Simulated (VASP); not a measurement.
# SrCuSi (P6_3/mmc) in VASP: single point with r2SCAN

Aim: the single point of SrCuSi with r2SCAN.

All numbers are computed with VASP 6.6.1; they aren't measurements. Logs are shortened: lines on timing, memory, paths and dates and some standing lists are left out, and cuts for length are marked.

## (1) The cell of the first run

The structure is hexagonal, space group P6_3/mmc (No. 194). The conventional cell has a = 4.151 Å, b = 4.151 Å, c = 9.641 Å, α = 90.00°, β = 90.00°, γ = 120.00°. Sr (site symmetry -3m) has 6 Si at 3.40 Å and 6 Cu at 3.40 Å and 6 Sr at 4.15 Å within 4.5 Å. Within 3.2 Å of Si (site symmetry -6m2) lie 3 Cu at 2.40 Å. Within 3.2 Å of Cu (site symmetry -6m2) lie 3 Si at 2.40 Å.

## (2) Single point, r2SCAN (23.98 Å³/atom)

POSCAR

```
SrCuSi
1.0
    4.1508628852      0.0000000000      0.0000000000
   -2.0754314426      3.5947527063      0.0000000000
    0.0000000000      0.0000000000      9.6412711291
Sr Si Cu
2 2 2
Direct
    0.0000000000      0.0000000000      0.5000000000
    0.0000000000      0.0000000000      0.0000000000
    0.6666666667      0.3333333333      0.7500000000
    0.3333333333      0.6666666667      0.2500000000
    0.6666666667      0.3333333333      0.2500000000
    0.3333333333      0.6666666667      0.7500000000
```

INCAR.step1

```
ALGO = Normal ; EDIFF = 1E-4
ENCUT = 520 ; GGA = PE
ISMEAR = 0 ; LASPH = True
LCHARG = False ; LREAL = False
LWAVE = True ; NBANDS = 34
NELM = 60 ; PREC = Accurate
SIGMA = 0.1
```

INCAR.step2

```
ALGO = Normal ; EDIFF = 1E-7
ENCUT = 520 ; ISIF = 2
ISMEAR = 0 ; ISTART = 1
LASPH = True ; LCHARG = False
LMIXTAU = True ; LREAL = False
LWAVE = False ; METAGGA = R2SCAN
NBANDS = 34 ; NELM = 60
PREC = Accurate ; SIGMA = 0.1
```

KPOINTS

```
k-points
0
Gamma
  12 12 4
```

Potentials or basis: VASP PAW PBE potentials, release 64 (Sr_sv, Si, Cu).

The run is started by

```bash
$ cat potpaw_PBE.64/Sr_sv/POTCAR potpaw_PBE.64/Si/POTCAR potpaw_PBE.64/Cu/POTCAR > POTCAR
$ cp INCAR.step1 INCAR
$ mpirun -np 1 vasp_std > vasp.out
$ cp INCAR.step2 INCAR
$ mpirun -np 1 vasp_std > vasp.out
```

OUTCAR:

```text
EDIFF = 1E-7
   ENCUT = 520
   ISIF = 2
   ISMEAR = 0
   ISTART = 1
   LASPH = True
   LREAL = False
   METAGGA = R2SCAN
   NELM = 60
   PREC = Accurate

 ion  position               nearest neighbor table
   1  0.000  0.000  0.500-   3 3.40   4 3.40   5 3.40   6 3.40   3 3.40   5 3.40   4 3.40   6 3.40
                             3 3.40   5 3.40   4 3.40   6 3.40   2 4.82   2 4.82
   2  0.000  0.000  0.000-   3 3.40   4 3.40   5 3.40   6 3.40   3 3.40   5 3.40   4 3.40   6 3.40
                             3 3.40   5 3.40   4 3.40   6 3.40   1 4.82   1 4.82
   3  0.667  0.333  0.750-   6 2.40   6 2.40   6 2.40   1 3.40   2 3.40   1 3.40   2 3.40   1 3.40
                             2 3.40
   4  0.333  0.667  0.250-   5 2.40   5 2.40   5 2.40   1 3.40   2 3.40   2 3.40   1 3.40   2 3.40
                             1 3.40
   5  0.667  0.333  0.250-   4 2.40   4 2.40   4 2.40   1 3.40   2 3.40   1 3.40   2 3.40   1 3.40
                             2 3.40
   6  0.333  0.667  0.750-   3 2.40   3 2.40   3 2.40   1 3.40   2 3.40   2 3.40   1 3.40   2 3.40
                             1 3.40

  LATTYP: Found a hexagonal cell.
 ALAT       =     4.1508628852
 C/A-ratio  =     2.3227149139

  Lattice vectors:

 A1 = (   4.1508628852,   0.0000000000,   0.0000000000)
 A2 = (  -2.0754314426,   3.5947527063,   0.0000000000)
 A3 = (   0.0000000000,   0.0000000000,   9.6412711291)

Analysis of symmetry for initial positions (statically):
=====================================================================
 Subroutine PRICEL returns:
 Original cell was already a primitive cell.

 Routine SETGRP: Setting up the symmetry group for a
 hexagonal supercell.

 Subroutine GETGRP returns: Found 24 space group operations
 (whereof 12 operations were pure point group operations)
 out of a pool of 24 trial point group operations.

The static configuration has the point symmetry D_3d.
 The point group associated with its full space group is D_6h.

Analysis of symmetry for dynamics (positions and initial velocities):
=====================================================================
 Subroutine PRICEL returns:
 Original cell was already a primitive cell.

 Routine SETGRP: Setting up the symmetry group for a
 hexagonal supercell.

 Subroutine GETGRP returns: Found 24 space group operations
 (whereof 12 operations were pure point group operations)
 out of a pool of 24 trial point group operations.

The dynamic configuration has the point symmetry D_3d.
 The point group associated with its full space group is D_6h.

 Subroutine INISYM returns: Found 24 space group operations
 (whereof 12 operations are pure point group operations),
 and found     1 'primitive' translations

----------------------------------------------------------------------------------------

                                     Primitive cell

  volume of cell :     143.8605

  direct lattice vectors                    reciprocal lattice vectors
     4.150862885  0.000000000  0.000000000     0.240913764  0.139091626  0.000000000
    -2.075431443  3.594752706  0.000000000     0.000000000  0.278183253  0.000000000
     0.000000000  0.000000000  9.641271129     0.000000000  0.000000000  0.103720763

  length of vectors
     4.150862885  4.150862885  9.641271129     0.278183253  0.278183253  0.103720763

  position of ions in fractional coordinates (direct lattice)
     0.000000000  0.000000000  0.500000000
     0.000000000  0.000000000  0.000000000
     0.666666667  0.333333333  0.750000000
     0.333333333  0.666666667  0.250000000
     0.666666667  0.333333333  0.250000000
     0.333333333  0.666666667  0.750000000

  ion indices of the primitive-cell ions
   primitive index   ion index
                 1           1
                 2           2
                 3           3
                 4           4
                 5           5
                 6           6

----------------------------------------------------------------------------------------

 KPOINTS: k-points

Automatic generation of k-mesh.
 Grid dimensions read from file:
 generate k-points for:   12   12    4

 Generating k-lattice:

  Cartesian coordinates                     Fractional coordinates (reciprocal lattice)
     0.020076147  0.011590969  0.000000000     0.083333333  0.000000000  0.000000000
     0.000000000  0.023181938  0.000000000     0.000000000  0.083333333  0.000000000
     0.000000000  0.000000000  0.025930191     0.000000000  0.000000000  0.250000000

  Length of vectors
     0.023181938  0.023181938  0.025930191

  Shift w.r.t. Gamma in fractional coordinates (k-lattice)
     0.000000000  0.000000000  0.000000000

 Subroutine IBZKPT returns following result:
 ===========================================

 Found     57 irreducible k-points:

 Following reciprocal coordinates:
            Coordinates               Weight
  0.000000  0.000000  0.000000      1.000000
  0.083333  0.000000  0.000000      6.000000
  0.166667  0.000000  0.000000      6.000000
  0.250000  0.000000  0.000000      6.000000
  0.333333  0.000000  0.000000      6.000000
  0.416667  0.000000  0.000000      6.000000
[... 16 lines left out ...]
  0.250000  0.000000  0.250000     12.000000
  0.333333  0.000000  0.250000     12.000000
 [... further k-points ...]
   k-points           NKPTS =     57   k-points in BZ     NKDIM =     57   number of bands    NBANDS=     34
   number of dos      NEDOS =    301   number of ions     NIONS =      6
   total plane-waves  NPLWV =  73728
   dimension x,y,z NGX =    32 NGY =   32 NGZ =   72
   dimension x,y,z NGXF=    64 NGYF=   64 NGZF=  144
   ions per type =               2   2   2
   NGX,Y,Z   is equivalent  to a cutoff of  12.82, 12.82, 12.42 a.u.
   NGXF,Y,Z  is equivalent  to a cutoff of  25.63, 25.63, 24.83 a.u.
 SYSTEM =  unknown system
   PREC   = accura    normal or accurate (medium, high low for compatibility)
   ISTART =      1    job   : 0-new  1-cont  2-samecut
   ICHARG =      0    charge: 1-file 2-atom 10-const
   ISPIN  =      1    spin polarized calculation?
   LNONCOLLINEAR =      F non collinear calculations
   LSORBIT =      F    spin-orbit coupling
   LASPH  =      T    aspherical Exc in radial PAW
   ENCUT  =  520.0 eV  38.22 Ry    6.18 a.u.   7.72  7.72 17.93*2*pi/ulx,y,z
   NELM   =     60;   NELMIN=  2; NELMDL=  0     # of ELM steps
   EDIFF  = 0.1E-06   stopping-criterion for ELM
   LREAL  =      F    real-space projection
   EDIFFG = 0.1E-05   stopping-criterion for IOM
   NSW    =      0    number of steps for IOM
   IBRION =     -1    ionic relax: 0-MD 1-quasi-New 2-CG
   NFREE  =      0    steps in history (QN), initial steepest desc. (CG)
   ISIF   =      2    stress and relaxation
   ISYM   =      2    0-nonsym 1-usesym 2-fastsym
   POTIM  = 0.5000    time-step for ionic-motion
   TEBEG  =    0.0;   TEEND  =   0.0 temperature during run
   PSTRESS=    0.0 pullay stress
   NELECT =      50.0000    total number of electrons
   NUPDOWN=      -1.0000    fix difference up-down
   EMIN   =  10.00;   EMAX   =-10.00  energy-range for DOS
   EFERMI =   0.00;   METHOD = LEGACY
   ISMEAR =     0;   SIGMA  =   0.10  broadening in eV -4-tet -1-fermi 0-gaus
   EFERMI_NEDOS =   21; number of points for ismear=-14 and -15
   IALGO  =     38    algorithm
   IMIX   =      4    mixing-type and parameters
     AMIX     =   0.40;   BMIX     =  1.00
     AMIX_MAG =   1.60;   BMIX_MAG =  1.00
  volume/ion in A,a.u.               =      23.98       161.80
  Fermi-wavevector in a.u.,A,eV,Ry     =   1.151024  2.175119 18.025754  1.324856
  Thomas-Fermi vector in A             =   2.287684
   LORBIT       =      0    0 simple, 1 ext, 2 COOP (PROOUT), +10 PAW based schemes
   METAGGA = R2SCAN    functional components
   LHFCALC =     F    Hartree Fock is set to
   AEXX    =    0.0000 exact exchange contribution
   IVDW    =     0    specifies the selected vdW correction
   LEPSILON=     F    determine dielectric tensor
   LRPA    =     F    only Hartree local field effects (RPA)
 non-spin polarized calculation
 Gauss-broadening in eV      SIGMA  =   0.10
  energy-cutoff  :      520.00
  volume of cell :      143.86
 maximum number of plane-waves:      3906
 NGX is ok and might be reduce to    32
   NGX = 15   NGY = 15   NGZ = 35

 number of electron      50.0000031 magnetization

 Free energy of the ion-electron system (eV)
  ---------------------------------------------------
  ext. energy  EPLUGINS =         0.00000000
  ---------------------------------------------------
  free energy    TOTEN  =       -71.62899478 eV

  energy without entropy =      -71.61131845  energy(sigma->0) =      -71.62015661

 E-fermi :   3.6443     XC(G=0):  -9.9459

 val. band max:        3.6340973405   @ k =   0.2500   0.0833   0.0000
 cond. band min:       3.6573868629   @ k =   0.3333   0.3333   0.5000
 fundamental gap:      0.0232895224
 Fermi energy:         3.6443439177

 k-point     1 :       0.0000    0.0000    0.0000
  band No.  band energies     occupation
      1     -32.8038      2.00000
      2     -32.8026      2.00000
      3     -14.2197      2.00000
      4     -14.1520      2.00000
      5     -14.1488      2.00000
      6     -14.1488      2.00000
[... 26 lines left out ...]
     33       7.7254      0.00000
     34       7.8090      0.00000

 k-point     2 :       0.0833    0.0000    0.0000
  band No.  band energies     occupation
      1     -32.8028      2.00000
      2     -32.8016      2.00000
      3     -14.2154      2.00000
      4     -14.1645      2.00000
      5     -14.1602      2.00000
      6     -14.1522      2.00000
[... 26 lines left out ...]
     33       8.0921      0.00000
     34       8.4073      0.00000
[... 775 lines left out ...]
     33       8.6066      0.00000
     34       8.6497      0.00000

 k-point    24 :       0.3333    0.0000    0.2500
  band No.  band energies     occupation
      1     -32.7925      2.00000
      2     -32.7918      2.00000
      3     -14.3178      2.00000
      4     -14.3094      2.00000
      5     -14.1862      2.00000
      6     -14.1835      2.00000
[... 26 lines left out ...]
     33       9.0616      0.00000
     34       9.0942      0.00000

 [... further k-points ...]

------------------------ aborting loop because EDIFF is reached ----------------------------------------

  FORCE on cell =-STRESS in cart. coord.  units (eV):
  Direction    XX          YY          ZZ          XY          YZ          ZX
  --------------------------------------------------------------------------------------
  -------------------------------------------------------------------------------------
  Total       -2.7893515     -2.7893515     -2.7476647      0.0000000      0.0000000      0.0000000
  in kB      -31.0650548    -31.0650548    -30.6007888      0.0000000      0.0000000      0.0000000
  external PRESSURE =     -30.9102994 kB  Pullay stress =       0.0000000 kB

 VOLUME and BASIS-vectors are now :
 -----------------------------------------------------------------------------
  energy-cutoff  :      520.00
  volume of cell :      143.86
      direct lattice vectors                 reciprocal lattice vectors
     4.150862885  0.000000000  0.000000000     0.240913764  0.139091626  0.000000000
    -2.075431443  3.594752706  0.000000000     0.000000000  0.278183253  0.000000000
     0.000000000  0.000000000  9.641271129     0.000000000  0.000000000  0.103720763

 POSITION                                       TOTAL-FORCE (eV/Angst)
 -----------------------------------------------------------------------------------
      0.00000      0.00000      4.82064        -0.000000      0.000000      0.000000
      0.00000      0.00000      0.00000        -0.000000      0.000000      0.000000
      2.07543      1.19825      7.23095        -0.000000     -0.000000      0.000000
     -0.00000      2.39650      2.41032        -0.000000      0.000000      0.000000
      2.07543      1.19825      2.41032         0.000000     -0.000000     -0.000000
     -0.00000      2.39650      7.23095        -0.000000      0.000000     -0.000000
 -----------------------------------------------------------------------------------
    total drift:                               -0.000000      0.000000      0.000000

  FREE ENERGIE OF THE ION-ELECTRON SYSTEM (eV)
  ---------------------------------------------------
  free  energy   TOTEN  =       -71.6289947755 eV

  energy  without entropy=      -71.6113184508  energy(sigma->0) =      -71.62015661
```

Wall time 11 min (1 thread of Intel Xeon 6975P-C (Granite Rapids), shared host); peak memory 0.46 GiB.

What came out:

```yaml
Free_energy: -71.6290 eV
Pressure: -3.1 GPa
Band_gap_on_the_k_mesh: zero (bands 25 and 26 overlap by 2.29 eV)
```

Levels at points of the mesh, in eV from the Fermi level:
```
           k point  band 23  band 24  band 25  band 26  band 27  band 28  band 29  band 30
(0.00, 0.00, 0.00)     1.23     1.43     1.43     2.17     2.17     3.70     3.70     3.85
(0.50, 0.00, 0.00)    -0.47    -0.42    -0.27     0.03     0.58     1.60     3.62     4.06
(0.00, 0.00, 0.50)     1.72     1.72     1.72     1.72     2.70     2.70     4.20     4.20
(0.50, 0.00, 0.50)    -0.28    -0.28    -0.24    -0.24     1.11     1.11     3.15     3.15
```

Caveat: the cell stands under tension; the PAW data sets were made with another functional, which shifts forces and pressure a little.

The gap in the log of VASP goes by the Fermi energy; the results here count the filled bands.